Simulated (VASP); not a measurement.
# Li (I4/mmm) in VASP: further runs

The runs below take Li through single point, with PBE.

Everything below comes from runs of VASP 6.6.1. Logs are shortened: lines on timing, memory, paths and dates and some standing lists are left out, and cuts for length are marked.

**1. Starting point**

It takes space group I4/mmm (No. 139, tetragonal). Conventional cell: a = 3.058 Å, b = 3.058 Å, c = 4.586 Å, α = 90.00°, β = 90.00°, γ = 90.00°. Li (site symmetry 4/mmm) has 12 Li at 3.06 to 3.15 Å as nearest neighbours.

This isn't the form of Li at room conditions, which is bcc.

**2. Single point, PBE**

INCAR reads:

```
SYSTEM = Li
  PREC = Accurate
  ENCUT = 520
  EDIFF = 1E-6
  ISMEAR = 0
  SIGMA = 0.15
  LREAL = .FALSE.
  LASPH = .TRUE.
  NELM = 100
  ALGO = Fast
  ISIF = 2
  LWAVE = .FALSE.
  LCHARG = .TRUE.
  GGA = PE
  LELF = .TRUE.
  LVHAR = .TRUE.
  NBANDS = 8
```

KPOINTS reads:

```
Automatic mesh
0
G
  22 22 22
  0 0 0
```

POSCAR reads:

```
Li
1.0
   -1.5287658133      1.5287658133      2.2931487199
    1.5287658133     -1.5287658133      2.2931487199
    1.5287658133      1.5287658133     -2.2931487199
Li
1
Direct
    0.0000000000      0.0000000000      0.0000000000
```

Potentials or basis: VASP PAW PBE potentials, release 64 (Li_sv).

On the command line:

```
$ cat potpaw_PBE.64/Li_sv/POTCAR > POTCAR
$ mpirun -np 1 vasp_std > vasp.out
```

OUTCAR:

```text
SYSTEM = Li
   PREC = Accurate
   ENCUT = 520
   EDIFF = 1E-6
   ISMEAR = 0
   LREAL = .FALSE.
   LASPH = .TRUE.
   NELM = 100
   ISIF = 2
   GGA = PE

 ion  position               nearest neighbor table
   1  0.000  0.000  0.000-

  LATTYP: Found a body centered tetragonal cell.
 ALAT       =     3.0575316266
 C/A-ratio  =     1.5000000000

  Lattice vectors:

 A1 = (  -1.5287658133,   1.5287658133,   2.2931487199)
 A2 = (   1.5287658133,  -1.5287658133,   2.2931487199)
 A3 = (   1.5287658133,   1.5287658133,  -2.2931487199)

Analysis of symmetry for initial positions (statically):
=====================================================================
 Subroutine PRICEL returns:
 Original cell was already a primitive cell.

 Routine SETGRP: Setting up the symmetry group for a
 body centered tetragonal supercell.

 Subroutine GETGRP returns: Found 16 space group operations
 (whereof 16 operations were pure point group operations)
 out of a pool of 16 trial point group operations.

The static configuration has the point symmetry D_4h.

Analysis of symmetry for dynamics (positions and initial velocities):
=====================================================================
 Subroutine PRICEL returns:
 Original cell was already a primitive cell.

 Routine SETGRP: Setting up the symmetry group for a
 body centered tetragonal supercell.

 Subroutine GETGRP returns: Found 16 space group operations
 (whereof 16 operations were pure point group operations)
 out of a pool of 16 trial point group operations.

The dynamic configuration has the point symmetry D_4h.

 Subroutine INISYM returns: Found 16 space group operations
 (whereof 16 operations are pure point group operations),
 and found     1 'primitive' translations

----------------------------------------------------------------------------------------

                                     Primitive cell

  volume of cell :      21.4375

  direct lattice vectors                    reciprocal lattice vectors
    -1.528765813  1.528765813  2.293148720     0.000000000  0.327061212  0.218040808
     1.528765813 -1.528765813  2.293148720     0.327061212  0.000000000  0.218040808
     1.528765813  1.528765813 -2.293148720     0.327061212  0.327061212  0.000000000

  length of vectors
     3.151631462  3.151631462  3.151631462     0.393078657  0.393078657  0.462534402

  position of ions in fractional coordinates (direct lattice)
     0.000000000  0.000000000  0.000000000

  ion indices of the primitive-cell ions
   primitive index   ion index
                 1           1

----------------------------------------------------------------------------------------

 KPOINTS: Automatic mesh

Automatic generation of k-mesh.
 Grid dimensions read from file:
 generate k-points for:   22   22   22

 Generating k-lattice:

  Cartesian coordinates                     Fractional coordinates (reciprocal lattice)
     0.000000000  0.014866419  0.009910946     0.045454545 -0.000000000  0.000000000
     0.014866419  0.000000000  0.009910946    -0.000000000  0.045454545  0.000000000
     0.014866419  0.014866419  0.000000000     0.000000000  0.000000000  0.045454545

  Length of vectors
     0.017867212  0.017867212  0.021024291

  Shift w.r.t. Gamma in fractional coordinates (k-lattice)
     0.000000000  0.000000000  0.000000000

 Subroutine IBZKPT returns following result:
 ===========================================

 Found    834 irreducible k-points:

 Following reciprocal coordinates:
            Coordinates               Weight
  0.000000  0.000000  0.000000      1.000000
  0.045455  0.000000  0.000000      8.000000
  0.090909  0.000000  0.000000      8.000000
  0.136364  0.000000  0.000000      8.000000
  0.181818  0.000000  0.000000      8.000000
  0.227273 -0.000000  0.000000      8.000000
[... 16 lines left out ...]
  0.500000  0.045455  0.000000     16.000000
 -0.454545  0.045455  0.000000     16.000000
 [... further k-points ...]
   k-points           NKPTS =    834   k-points in BZ     NKDIM =    834   number of bands    NBANDS=      8
   number of dos      NEDOS =    301   number of ions     NIONS =      1
   total plane-waves  NPLWV =  13824
   dimension x,y,z NGX =    24 NGY =   24 NGZ =   24
   dimension x,y,z NGXF=    48 NGYF=   48 NGZF=   48
   ions per type =               1
   NGX,Y,Z   is equivalent  to a cutoff of  12.66, 12.66, 12.66 a.u.
   NGXF,Y,Z  is equivalent  to a cutoff of  25.32, 25.32, 25.32 a.u.
 SYSTEM =  Li
   PREC   = accura    normal or accurate (medium, high low for compatibility)
   ISTART =      0    job   : 0-new  1-cont  2-samecut
   ICHARG =      2    charge: 1-file 2-atom 10-const
   ISPIN  =      1    spin polarized calculation?
   LNONCOLLINEAR =      F non collinear calculations
   LSORBIT =      F    spin-orbit coupling
   LASPH  =      T    aspherical Exc in radial PAW
   ENCUT  =  520.0 eV  38.22 Ry    6.18 a.u.   5.86  5.86  5.86*2*pi/ulx,y,z
   NELM   =    100;   NELMIN=  2; NELMDL= -5     # of ELM steps
   EDIFF  = 0.1E-05   stopping-criterion for ELM
   LREAL  =      F    real-space projection
   EDIFFG = 0.1E-04   stopping-criterion for IOM
   NSW    =      0    number of steps for IOM
   IBRION =     -1    ionic relax: 0-MD 1-quasi-New 2-CG
   NFREE  =      0    steps in history (QN), initial steepest desc. (CG)
   ISIF   =      2    stress and relaxation
   ISYM   =      2    0-nonsym 1-usesym 2-fastsym
   POTIM  = 0.5000    time-step for ionic-motion
   TEBEG  =    0.0;   TEEND  =   0.0 temperature during run
   PSTRESS=    0.0 pullay stress
   NELECT =       3.0000    total number of electrons
   NUPDOWN=      -1.0000    fix difference up-down
   EMIN   =  10.00;   EMAX   =-10.00  energy-range for DOS
   EFERMI =   0.00;   METHOD = LEGACY
   ISMEAR =     0;   SIGMA  =   0.15  broadening in eV -4-tet -1-fermi 0-gaus
   EFERMI_NEDOS =   21; number of points for ismear=-14 and -15
   IALGO  =     68    algorithm
   IMIX   =      4    mixing-type and parameters
     AMIX     =   0.40;   BMIX     =  1.00
     AMIX_MAG =   1.60;   BMIX_MAG =  1.00
  volume/ion in A,a.u.               =      21.44       144.67
  Fermi-wavevector in a.u.,A,eV,Ry     =   0.849944  1.606162  9.828924  0.722406
  Thomas-Fermi vector in A             =   1.965845
   LORBIT       =      0    0 simple, 1 ext, 2 COOP (PROOUT), +10 PAW based schemes
   GGA     = PE    functional components
   LHFCALC =     F    Hartree Fock is set to
   AEXX    =    0.0000 exact exchange contribution
   IVDW    =     0    specifies the selected vdW correction
   LEPSILON=     F    determine dielectric tensor
   LRPA    =     F    only Hartree local field effects (RPA)
 non-spin polarized calculation
 RMM-DIIS sequential band-by-band and
 Gauss-broadening in eV      SIGMA  =   0.15
  energy-cutoff  :      520.00
  volume of cell :       21.44
 maximum number of plane-waves:       596
   NGX = 11   NGY = 11   NGZ = 11

 number of electron       3.0000002 magnetization

 Free energy of the ion-electron system (eV)
  ---------------------------------------------------
  ext. energy  EPLUGINS =         0.00000000
  ---------------------------------------------------
  free energy    TOTEN  =        -1.90578839 eV

  energy without entropy =       -1.90000768  energy(sigma->0) =       -1.90289803

 E-fermi :   0.4746     XC(G=0):  -6.9098

 val. band max:        0.4689577571   @ k =  -0.3182   0.4091   0.0455
 cond. band min:       0.4751455999   @ k =  -0.2273  -0.3636   0.0455
 fundamental gap:      0.0061878428
 Fermi energy:         0.4745581065

 k-point     1 :       0.0000    0.0000    0.0000
  band No.  band energies     occupation
      1     -46.1590      2.00000
      2      -3.0146      2.00000
      3      14.2596      0.00000
      4      14.2597      0.00000
      5      14.2856      0.00000
      6      17.9642      0.00000
      7      18.1700      0.00000
      8      18.1702      0.00000

 k-point     2 :       0.0455    0.0000    0.0000
  band No.  band energies     occupation
      1     -46.1587      2.00000
      2      -2.9783      2.00000
      3      13.8643      0.00000
      4      14.1727      0.00000
      5      14.1950      0.00000
      6      17.5845      0.00000
      7      18.1820      0.00000
      8      18.3066      0.00000

 k-point     3 :       0.0909    0.0000    0.0000
  band No.  band energies     occupation
      1     -46.1579      2.00000
      2      -2.8696      2.00000
      3      12.8373      0.00000
      4      13.9046      0.00000
      5      14.0291      0.00000
      6      17.2989      0.00000
      7      18.5448      0.00000
      8      18.6766      0.00000

 k-point     4 :       0.1364    0.0000    0.0000
  band No.  band energies     occupation
      1     -46.1566      2.00000
      2      -2.6884      2.00000
      3      11.5312      0.00000
      4      13.5659      0.00000
      5      13.8180      0.00000
      6      17.3164      0.00000
      7      18.7196      0.00000
      8      19.1705      0.00000

 k-point     5 :       0.1818    0.0000    0.0000
  band No.  band energies     occupation
      1     -46.1549      2.00000
      2      -2.4350      2.00000
      3      10.1589      0.00000
      4      13.2214      0.00000
      5      13.6080      0.00000
      6      17.4815      0.00000
      7      18.3358      0.00000
      8      19.5526      0.00000

 k-point     6 :       0.2273   -0.0000    0.0000
  band No.  band energies     occupation
      1     -46.1529      2.00000
      2      -2.1100      2.00000
      3       8.8091      0.00000
      4      12.9056      0.00000
      5      13.4266      0.00000
      6      17.6443      0.00000
      7      17.8034      0.00000
      8      19.4350      0.00000

 k-point     7 :       0.2727    0.0000    0.0000
  band No.  band energies     occupation
      1     -46.1508      2.00000
      2      -1.7156      2.00000
      3       7.5209      0.00000
      4      12.6347      0.00000
      5      13.2866      0.00000
      6      17.1843      0.00000
      7      17.8423      0.00000
      8      18.9172      0.00000

 k-point     8 :       0.3182    0.0000    0.0000
  band No.  band energies     occupation
      1     -46.1489      2.00000
      2      -1.2567      2.00000
      3       6.3170      0.00000
      4      12.4150      0.00000
      5      13.1910      0.00000
      6      16.7106      0.00000
      7      17.7898      0.00000
      8      18.3350      0.00000

 k-point     9 :       0.3636    0.0000   -0.0000
  band No.  band energies     occupation
      1     -46.1471      2.00000
      2      -0.7447      2.00000
      3       5.2189      0.00000
      4      12.2478      0.00000
      5      13.1356      0.00000
      6      16.3294      0.00000
      7      17.6059      0.00000
      8      17.8208      0.00000

 k-point    10 :       0.4091    0.0000   -0.0000
  band No.  band energies     occupation
      1     -46.1458      2.00000
      2      -0.2091      2.00000
      3       4.2613      0.00000
      4      12.1313      0.00000
      5      13.1108      0.00000
      6      16.0511      0.00000
      7      17.4110      0.00000
      8      17.4249      0.00000
[... 78 lines left out ...]
 k-point    18 :       0.2727    0.0455    0.0000
  band No.  band energies     occupation
      1     -46.1501      2.00000
      2      -1.5467      2.00000
      3       7.1571      0.00000
      4      12.3665      0.00000
      5      13.1601      0.00000
      6      16.6347      0.00000
      7      17.5521      0.00000
      8      19.0540      0.00000

 k-point    19 :       0.3182    0.0455    0.0000
  band No.  band energies     occupation
      1     -46.1481      2.00000
      2      -1.0687      2.00000
      3       5.9851      0.00000
      4      12.2554      0.00000
      5      12.9440      0.00000
      6      16.2609      0.00000
      7      17.1907      0.00000
      8      19.0913      0.00000

 k-point    20 :       0.3636    0.0455    0.0000
  band No.  band energies     occupation
      1     -46.1466      2.00000
      2      -0.5436      2.00000
      3       4.9253      0.00000
      4      12.1645      0.00000
      5      12.7983      0.00000
      6      15.9926      0.00000
      7      16.8086      0.00000
      8      18.9959      0.00000

 k-point    21 :       0.4091    0.0455   -0.0000
  band No.  band energies     occupation
      1     -46.1454      2.00000
      2      -0.0110      2.00000
      3       4.0231      0.00000
      4      12.0702      0.00000
      5      12.7456      0.00000
      6      15.8153      0.00000
      7      16.5207      0.00000
      8      18.8070      0.00000

 k-point    22 :       0.4545    0.0455    0.0000
  band No.  band energies     occupation
      1     -46.1447      2.00000
      2       0.4169      1.41299
      3       3.3935      0.00000
      4      11.9722      0.00000
      5      12.7815      0.00000
      6      15.7097      0.00000
      7      16.3808      0.00000
      8      18.6541      0.00000

 k-point    23 :       0.5000    0.0455    0.0000
  band No.  band energies     occupation
      1     -46.1446      2.00000
      2       0.5045      0.77776
      3       3.2736      0.00000
      4      11.8911      0.00000
      5      12.8767      0.00000
      6      15.6778      0.00000
      7      16.4025      0.00000
      8      18.5925      0.00000

 k-point    24 :      -0.4545    0.0455    0.0000
  band No.  band energies     occupation
      1     -46.1450      2.00000
      2       0.1760      1.99512
      3       3.7395      0.00000
      4      11.8465      0.00000
      5      13.0009      0.00000
      6      15.7491      0.00000
      7      16.5644      0.00000
      8      18.6399      0.00000

 [... further k-points ...]
[... 5 lines left out ...]
  --------------------------------------------------------------------------------------
  -------------------------------------------------------------------------------------
  Total       -0.0884289     -0.0884289     -0.1287858      0.0000000      0.0000000      0.0000000
  in kB       -6.6089212     -6.6089212     -9.6250823      0.0000000      0.0000000      0.0000000
  external PRESSURE =      -7.6143082 kB  Pullay stress =       0.0000000 kB

 VOLUME and BASIS-vectors are now :
 -----------------------------------------------------------------------------
  energy-cutoff  :      520.00
  volume of cell :       21.44
      direct lattice vectors                 reciprocal lattice vectors
    -1.528765813  1.528765813  2.293148720     0.000000000  0.327061212  0.218040808
     1.528765813 -1.528765813  2.293148720     0.327061212  0.000000000  0.218040808
     1.528765813  1.528765813 -2.293148720     0.327061212  0.327061212  0.000000000

 POSITION                                       TOTAL-FORCE (eV/Angst)
 -----------------------------------------------------------------------------------
      0.00000      0.00000      0.00000        -0.000000      0.000000      0.000000
 -----------------------------------------------------------------------------------
    total drift:                               -0.000000     -0.000000      0.000000

  FREE ENERGIE OF THE ION-ELECTRON SYSTEM (eV)
  ---------------------------------------------------
  free  energy   TOTEN  =        -1.9057883910 eV

  energy  without entropy=       -1.9000076766  energy(sigma->0) =       -1.90289803
```

Wall time 76 s (1 thread of AMD EPYC 9R45 (Zen 5), shared host); peak memory 0.19 GiB.

Results:

```
Free energy            : -1.9058 eV
Band gap on the k mesh : none (metal or under the smearing width)
```

Caveat: the cutoff is under 1.25 times the usual one of these potentials, so pressure, stress and relaxed cells hold a basis-set (Pulay) error.

(Part 1 of 2 ends here.)
